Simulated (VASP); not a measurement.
# GaP: electronic free energy of the static lattice less the lowest against volume, fitted and tested on a withheld row

System: GaP, 1 Ga and 1 P in the cell, space group F-43m. From the study “A VASP study of GaP (PBE + D3(BJ)): structure first, properties next”.

Method: PBE with D3(BJ); plane waves and PAW (Ga_d, P) (VASP 6.6.1). Settings shared by all rows: PAW datasets (Ga_d, P), PAW release PBE 64, 7×7×7 k-mesh, ENCUT 400 eV, ISMEAR 0, SIGMA 0.05 eV. The other levels ran on the cell relaxed with PBE + D3(BJ), and without spin-orbit coupling unless named. Semilocal functionals usually underestimate gaps. No search among competing phases was made, and a listed structure need not be the one stable at ambient conditions. All values are for a static lattice at zero temperature.

Each row is one run; the cell is scaled evenly and the fractional positions agree within 0.0002.

Computed values, one withheld:

```csv
volume (Å³/atom),electronic free energy of the static lattice less the lowest (meV/atom)
18.928,22.86
19.331,10.17
19.733,?
20.136,0.00
20.539,1.48
20.942,6.76
21.344,15.54
```

Q: Choose a law, fit it, and give the withheld electronic free energy of the static lattice less the lowest (volume = 19.733 Å³/atom).

**Law.** Energy against volume follows the Birch–Murnaghan form, which is a polynomial in the Eulerian strain: third order, a cubic in t = (V/20.136)^(−2/3) − 1. In symbols, E = c0 + c1 t + c2 t² + c3 t³, with electronic free energy of the static lattice less the lowest in meV/atom.

**Fit.** Least squares on 6 rows gives c0 = -0.013719, c1 = 42.2929, c2 = 11854.7 and c3 = 914.227.

```csv
volume (Å³/atom),t,computed,fit,computed − fit
18.928,0.042107,22.86,22.854,0.006
19.331,0.027573,10.17,10.184,-0.014
20.136,0,0.00,-0.014,0.014
20.539,-0.013124,1.48,1.471,0.009
20.942,-0.025826,6.76,6.785,-0.025
21.344,-0.038096,15.54,15.530,0.010
```

The slope vanishes at t = -0.001784, so the minimum lies at V = 20.136 × (1 + t)^(−3/2) = 20.19 Å³/atom. There B = V d²E/dV² = (4/9)(1 + t)² (d²E/dt²) / V = 83.3 GPa.

**Prediction.** At volume = 19.733 Å³/atom, t = 0.013569, so the law predicts 2.745 meV/atom. The computed value is 2.67 meV/atom, 0.075 below the prediction. The row lies between fitted rows, so this is an interpolation. The miss is 5.2 times the rms residual of the fit, 0.014.

Measured cost of this study's runs, whether or not they are used above (VASP, SCF, PBE+D3(BJ), GaP, 2 atoms, k-mesh 7×7×7, cutoff 400 eV): 5 runs, 5.4 to 5.6 s each, on 2 MPI ranks of Intel Xeon Platinum 8259CL at 2.50GHz (Skylake/Cascade Lake), shared host.

[Lines on the potential files, build, host, timing and source positions are cut from VASP's logs without a mark.]

[Logs are printed without paths, hosts, clocks, repeated set-up lines and the standing remarks that a program may print on its own settings, such as how far it seeks lower states.]

[Hosts, paths, dates, database ids (printed as entryN), source tags and the programs' standing remarks are cut or masked in the printed files.]

[A measured line is paired with the nearest computed mode of its activity, which favours agreement.]

[In band tables of VASP the shares of atoms and orbitals are scaled to a sum of 1 inside the atoms' spheres.]
